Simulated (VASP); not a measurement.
# Ba8Zn4F23 (a cell with a defect) (V_F hop (3.0 A)) in VASP: notebook, part 2 of 2

VASP 6.6.1. Earlier steps stand in the parts before.

## (4) Single point, PBEsol

File INCAR:

```
  PREC = Accurate
  ENCUT = 520
  EDIFF = 1E-6
  ISMEAR = 0
  SIGMA = 0.01
  LREAL = Auto
  LASPH = T
  NELM = 80
  ALGO = Normal
  ISIF = 2
  LWAVE = F
  LCHARG = T
  GGA = PS
  LELF = T
  LVHAR = T
  NBANDS = 168
  NELECT = 288.0
```

File KPOINTS:

```
regular mesh
0
Gamma
  1 1 1
```

File POSCAR:

```
Ba8Zn4F23
1.0
    0.0000000000     -8.2140350200      0.0000000000
    8.2140350200      0.0000000000      0.0000000000
   -2.0535087500      2.0535087500      7.9298140800
Ba Zn F
8 4 23
Direct
    0.4158961663      0.4257566063      0.7126663933
    0.0708206673      0.0840952637      0.2971764503
    0.4131679976      0.9321041830      0.6997113607
    0.0841019084      0.5801057592      0.3060931789
    0.9448640525      0.4248846526      0.7094610218
    0.5759660612      0.0782237226      0.3190672536
    0.9322703530      0.9328248917      0.6945206968
    0.5829699134      0.5784045567      0.3203498814
    0.2550692409      0.2497211994      0.0084536660
    0.2518882647      0.7498425575     -0.0023252752
    0.7481174068      0.2482652647     -0.0025110299
    0.7507118274      0.7510657338      0.0120151619
    0.3520681950      0.3155553241      0.2483488238
    0.1732655274      0.1839747586      0.7641536030
    0.2237053113      0.0012788187      0.0165401104
    0.1262972778      0.3744042064      0.4937111968
    0.3747364490      0.1335650886      0.5043515472
    0.0126679566      0.2815551715      0.0468549447
    0.3350753126      0.7997249021      0.2357089310
    0.1789996068      0.7006379964      0.7584457768
    0.2658061230      0.4964389356     -0.0112827362
    0.1247279647      0.8811957646      0.4863100145
    0.3730143175      0.6300045781      0.5123326927
   -0.0135304837      0.7122427794     -0.0064191921
    0.7773939808      0.2886259162      0.2351956781
    0.7228868565      0.2023952845      0.7619207637
    0.7685499897     -0.0292559588     -0.0443277732
    0.6452935634      0.4474160286      0.5725395267
    0.8745972524      0.1338073744      0.4983652782
    0.4920241059      0.2120013163     -0.0373091975
    0.7921133068      0.8291723161      0.2508674201
    0.7183941683      0.5072144015      0.0047196567
    0.6271576681      0.8756479649      0.5223338099
    0.8847166071      0.6282698066      0.5023549051
    0.5010373495      0.7547175438     -0.0540483037
```

Potentials or basis: VASP PAW PBE potentials, release 64 (Ba_sv, Zn, F).

On the command line:

```
$ cat potpaw_PBE.64/Ba_sv/POTCAR potpaw_PBE.64/Zn/POTCAR potpaw_PBE.64/F/POTCAR > POTCAR
$ mpirun -np 1 vasp_gam > vasp.out
```

OUTCAR:

```text
PREC = Accurate
   ENCUT = 520
   EDIFF = 1E-6
   ISMEAR = 0
   LREAL = Auto
   LASPH = T
   NELM = 80
   ISIF = 2
   GGA = PS
   NELECT = 288.0

 ion  position               nearest neighbor table
   1  0.416  0.426  0.713-  28 2.48  17 2.57  16 2.60  23 2.63  21 2.83  35 2.90  32 2.99  14 2.99
                            20 3.00  30 3.02  26 3.12  10 3.63   9 3.67  11 3.72  12 3.80   5 3.86
   2  0.071  0.084  0.297-  16 2.52  22 2.54  29 2.58  17 2.64  15 2.88  18 2.92  25 2.95  31 2.99
                            13 3.16  19 3.22  27 3.25   9 3.67  11 3.69  12 3.73  10 3.82   4 4.06
   3  0.413  0.932  0.700-  33 2.55  22 2.57  23 2.57  17 2.58  30 2.73  35 2.78  14 2.90  20 2.91
                            27 3.15  26 3.23   9 3.69  10 3.71  11 3.75   7 3.94   1 4.03   6 4.19
   4  0.084  0.580  0.306-  22 2.54  23 2.54  16 2.55  34 2.57  18 2.81  19 3.00  24 3.02  13 3.13
                            31 3.17  21 3.31  25 3.32  12 3.75   9 3.75  10 3.76  11 3.86   2 4.06
   5  0.945  0.425  0.709-  28 2.48  29 2.58  16 2.58  34 2.66  26 2.77  14 2.77  20 2.86  24 2.88
                            21 3.03  18 3.27  10 3.64   9 3.68  11 3.78  12 3.86   1 3.86   7 4.01
   6  0.576  0.078  0.319-  17 2.51  29 2.52  33 2.63  25 2.72  13 2.75  31 2.76  19 2.86  28 3.22
                            15 3.30   9 3.77  12 3.80  10 3.83  11 3.88   8 4.11   8 4.11   2 4.11
   7  0.932  0.933  0.695-  33 2.55  29 2.58  22 2.60  34 2.60  14 2.71  27 2.81  20 2.83  26 2.84
                            15 3.09   9 3.75  11 3.77  10 3.78   3 3.94   5 4.01   6 4.17   5 4.21
   8  0.583  0.578  0.320-  34 2.55  28 2.56  33 2.58  23 2.61  13 2.73  19 2.81  25 2.91  31 2.94
                            32 3.06  21 3.26  12 3.77   9 3.82  11 3.85  10 3.88   4 4.07   6 4.11
   9  0.255  0.250  0.008-  13 1.93  14 1.95  15 2.08  21 2.08  30 2.08  18 2.10   1 3.67   2 3.67
                             5 3.68   3 3.69   4 3.75   7 3.75   6 3.77   8 3.82
  10  0.252  0.750  0.998-  19 1.90  20 1.90  15 2.05  21 2.07  24 2.19  35 2.20   1 3.63   5 3.64
                             3 3.71   4 3.76   7 3.78   2 3.82   6 3.83   8 3.88
  11  0.748  0.248  0.997-  26 1.89  25 1.91  30 2.06  18 2.12  32 2.13  27 2.23   2 3.69   1 3.72
                             3 3.75   7 3.77   5 3.78   8 3.85   4 3.86   6 3.88
  12  0.751  0.751  0.012-  31 1.91  27 1.99  35 1.99  24 2.00  32 2.00   2 3.73   4 3.75   8 3.77
                             6 3.80   1 3.80   5 3.86
  13  0.352  0.316  0.248-   9 1.93   8 2.73   6 2.75   4 3.13   2 3.16
  14  0.173  0.184  0.764-   9 1.95   7 2.71   5 2.77   3 2.90   1 2.99
  15  0.224  0.001  0.017-  10 2.05   9 2.08   2 2.88   7 3.09   6 3.30
  16  0.126  0.374  0.494-   2 2.52   4 2.55   5 2.58   1 2.60
  17  0.375  0.134  0.504-   6 2.51   1 2.57   3 2.58   2 2.64
  18  0.013  0.282  0.047-   9 2.10  11 2.12   4 2.81   2 2.92   5 3.27
  19  0.335  0.800  0.236-  10 1.90   8 2.81   6 2.86   4 3.00   2 3.22
  20  0.179  0.701  0.758-  10 1.90   7 2.83   5 2.86   3 2.91   1 3.00
  21  0.266  0.496  0.989-  10 2.07   9 2.08   1 2.83   5 3.03   8 3.26   4 3.31
  22  0.125  0.881  0.486-   4 2.54   2 2.54   3 2.57   7 2.60
  23  0.373  0.630  0.512-   4 2.54   3 2.57   8 2.61   1 2.63
  24  0.986  0.712  0.994-  12 2.00  10 2.19   5 2.88   4 3.02
  25  0.777  0.289  0.235-  11 1.91   6 2.72   8 2.91   2 2.95   4 3.32
  26  0.723  0.202  0.762-  11 1.89   5 2.77   7 2.84   1 3.12   3 3.23
  27  0.769  0.971  0.956-  12 1.99  11 2.23   7 2.81   3 3.15   2 3.25
  28  0.645  0.447  0.573-   5 2.48   1 2.48   8 2.56   6 3.22
  29  0.875  0.134  0.498-   6 2.52   7 2.58   2 2.58   5 2.58
  30  0.492  0.212  0.963-  11 2.06   9 2.08   3 2.73   1 3.02
  31  0.792  0.829  0.251-  12 1.91   6 2.76   8 2.94   2 2.99   4 3.17
  32  0.718  0.507  0.005-  12 2.00  11 2.13   1 2.99   8 3.06
  33  0.627  0.876  0.522-   3 2.55   7 2.55   8 2.58   6 2.63
  34  0.885  0.628  0.502-   8 2.55   4 2.57   7 2.60   5 2.66
  35  0.501  0.755  0.946-  12 1.99  10 2.20   3 2.78   1 2.90

  LATTYP: Found a base centered monoclinic cell.
 ALAT       =    11.6163997271
 B/A-ratio  =     1.0000000000
 C/A-ratio  =     0.7269778388
 COS(beta)  =    -0.3438894366

  Lattice vectors:

 A1 = (   0.0000000000,  -8.2140350200,   0.0000000000)
 A2 = (   8.2140350200,   0.0000000000,   0.0000000000)
 A3 = (  -2.0535087500,   2.0535087500,   7.9298140800)

[... 163 lines left out ...]
   LNONCOLLINEAR =      F non collinear calculations
   LSORBIT =      F    spin-orbit coupling
   LASPH  =      T    aspherical Exc in radial PAW
   ENCUT  =  520.0 eV  38.22 Ry    6.18 a.u.  15.27 15.27 15.70*2*pi/ulx,y,z
   NELM   =     80;   NELMIN=  2; NELMDL= -5     # of ELM steps
   EDIFF  = 0.1E-05   stopping-criterion for ELM
   LREAL  =      T    real-space projection
   EDIFFG = 0.1E-04   stopping-criterion for IOM
   NSW    =      0    number of steps for IOM
   IBRION =     -1    ionic relax: 0-MD 1-quasi-New 2-CG
   NFREE  =      0    steps in history (QN), initial steepest desc. (CG)
   ISIF   =      2    stress and relaxation
   ISYM   =      2    0-nonsym 1-usesym 2-fastsym
   POTIM  = 0.5000    time-step for ionic-motion
   TEBEG  =    0.0;   TEEND  =   0.0 temperature during run
   PSTRESS=    0.0 pullay stress
   NELECT =     288.0000    total number of electrons
   NUPDOWN=      -1.0000    fix difference up-down
   EMIN   =  10.00;   EMAX   =-10.00  energy-range for DOS
   EFERMI =   0.00;   METHOD = LEGACY
   ISMEAR =     0;   SIGMA  =   0.01  broadening in eV -4-tet -1-fermi 0-gaus
   EFERMI_NEDOS =   21; number of points for ismear=-14 and -15
   IALGO  =     38    algorithm
   IMIX   =      4    mixing-type and parameters
     AMIX     =   0.40;   BMIX     =  1.00
     AMIX_MAG =   1.60;   BMIX_MAG =  1.00
  volume/ion in A,a.u.               =      15.29       103.16
  Fermi-wavevector in a.u.,A,eV,Ry     =   1.331722  2.516590 24.129713  1.773484
  Thomas-Fermi vector in A             =   2.460712
   LORBIT       =      0    0 simple, 1 ext, 2 COOP (PROOUT), +10 PAW based schemes
   GGA     = PS    functional components
   LHFCALC =     F    Hartree Fock is set to
   AEXX    =    0.0000 exact exchange contribution
   IVDW    =     0    specifies the selected vdW correction
   LEPSILON=     F    determine dielectric tensor
   LRPA    =     F    only Hartree local field effects (RPA)
 non-spin polarized calculation
 Gauss-broadening in eV      SIGMA  =   0.01
  energy-cutoff  :      520.00
  volume of cell :      535.03
 maximum number of plane-waves:      7196
 NGX is ok and might be reduce to    64
   NGX = 31   NGY = 31   NGZ = 31

 number of electron     288.0000019 magnetization

 Free energy of the ion-electron system (eV)
  ---------------------------------------------------
  ext. energy  EPLUGINS =         0.00000000
  ---------------------------------------------------
  free energy    TOTEN  =      -186.44300811 eV

  energy without entropy =     -186.44300811  energy(sigma->0) =     -186.44300811

 E-fermi :  -0.3294     XC(G=0): -10.0534

 val. band max:       -0.4282402946   @ k =   0.0000   0.0000   0.0000
 cond. band min:       3.9673336585   @ k =   0.0000   0.0000   0.0000
 fundamental gap:      4.3955739531
 Fermi energy:        -0.3293532702

 k-point     1 :       0.0000    0.0000    0.0000
  band No.  band energies     occupation
      1     -24.5617      2.00000
      2     -24.3925      2.00000
      3     -24.3289      2.00000
      4     -24.2737      2.00000
      5     -24.2090      2.00000
      6     -24.1809      2.00000
[... 148 lines left out ...]
    155       7.1848      0.00000
    156       7.2062      0.00000
 [bands above 156 left out]

------------------------ aborting loop because EDIFF is reached ----------------------------------------

  FORCE on cell =-STRESS in cart. coord.  units (eV):
  Direction    XX          YY          ZZ          XY          YZ          ZX
  --------------------------------------------------------------------------------------
  -------------------------------------------------------------------------------------
  Total       -0.0212039      0.8826234      1.2037080     -0.1553975      0.0525674      0.0898163
  in kB       -0.0634965      2.6430777      3.6045879     -0.4653488      0.1574169      0.2689613
  external PRESSURE =       2.0613897 kB  Pullay stress =       0.0000000 kB

 VOLUME and BASIS-vectors are now :
 -----------------------------------------------------------------------------
  energy-cutoff  :      520.00
  volume of cell :      535.03
      direct lattice vectors                 reciprocal lattice vectors
     0.000000000 -8.214035020  0.000000000     0.000000000 -0.121742846  0.031526590
     8.214035020  0.000000000  0.000000000     0.121742846  0.000000000  0.031526590
    -2.053508750  2.053508750  7.929814080     0.000000000  0.000000000  0.126106361

 POSITION                                       TOTAL-FORCE (eV/Angst)
 -----------------------------------------------------------------------------------
      2.03371     -1.95272      5.65131        -0.021384      0.047295      0.155433
      0.08051      0.02853      2.35655        -0.036694     -0.038152     -0.177403
      6.21947     -1.95691      5.54858         0.002618      0.005235      0.154827
      4.13644     -0.06225      2.42726        -0.007666      0.007736     -0.185331
      2.03313     -6.30426      5.62589         0.019723     -0.044641      0.169384
     -0.01268     -4.07580      2.53014         0.054358      0.010316     -0.094003
[... 27 lines left out ...]
      4.12904     -6.23550      3.98358        -0.005891      0.006927      0.062042
      4.25676     -2.17302      7.50122        -0.008853      0.026608      0.014715
 -----------------------------------------------------------------------------------
    total drift:                               -0.004408     -0.003190      0.014345

  FREE ENERGIE OF THE ION-ELECTRON SYSTEM (eV)
  ---------------------------------------------------
  free  energy   TOTEN  =      -186.4430081140 eV

  energy  without entropy=     -186.4430081140  energy(sigma->0) =     -186.44300811
```

Run time: 2.7 min. Hardware: 1 thread of Intel Xeon Platinum 8488C (Sapphire Rapids), shared host; peak memory 0.56 GiB.

What came out:

```yaml
Free_energy: -186.4430 eV
Largest_force: 0.325 eV/Å
```

Forces on the atoms (eV/Å):
```
Ba  -0.021  0.047  0.155
Ba  -0.037 -0.038 -0.177
Ba   0.003  0.005  0.155
Ba  -0.008  0.008 -0.185
Ba   0.020 -0.045  0.169
Ba   0.054  0.010 -0.094
Ba  -0.031 -0.016  0.148
Ba   0.023  0.009 -0.220
Zn  -0.009  0.003 -0.007
Zn  -0.006  0.011  0.002
Zn  -0.022 -0.028  0.024
Zn  -0.019  0.015 -0.051
F    0.014  0.064  0.074
F    0.023 -0.024 -0.064
F    0.026 -0.009 -0.017
F    0.019 -0.002  0.037
F    0.015  0.074  0.016
F    0.001  0.012 -0.051
F    0.023  0.012  0.102
F   -0.002 -0.007 -0.093
F    0.013 -0.005  0.032
F    0.015  0.011  0.015
F   -0.021 -0.041  0.033
F    0.021 -0.050  0.015
F    0.043 -0.029  0.089
F   -0.016  0.037 -0.104
F    0.059  0.004  0.012
F   -0.193  0.004 -0.262
F    0.011 -0.038  0.034
F    0.036  0.004  0.051
F   -0.010 -0.003  0.124
F    0.000 -0.023 -0.043
F   -0.008 -0.004  0.005
F   -0.006  0.007  0.062
F   -0.009  0.027  0.015
```

Caveat: the k points lie up to 0.79 Å⁻¹ apart; the cell carries a net charge on a neutralising background, which shifts energy and pressure; the cell is charged against a uniform background, so pressure and absolute levels hang on convention; the PAW data sets were made with another functional, which shifts forces and pressure a little; spin-orbit coupling is left out, which moves the levels of the heavy elements.
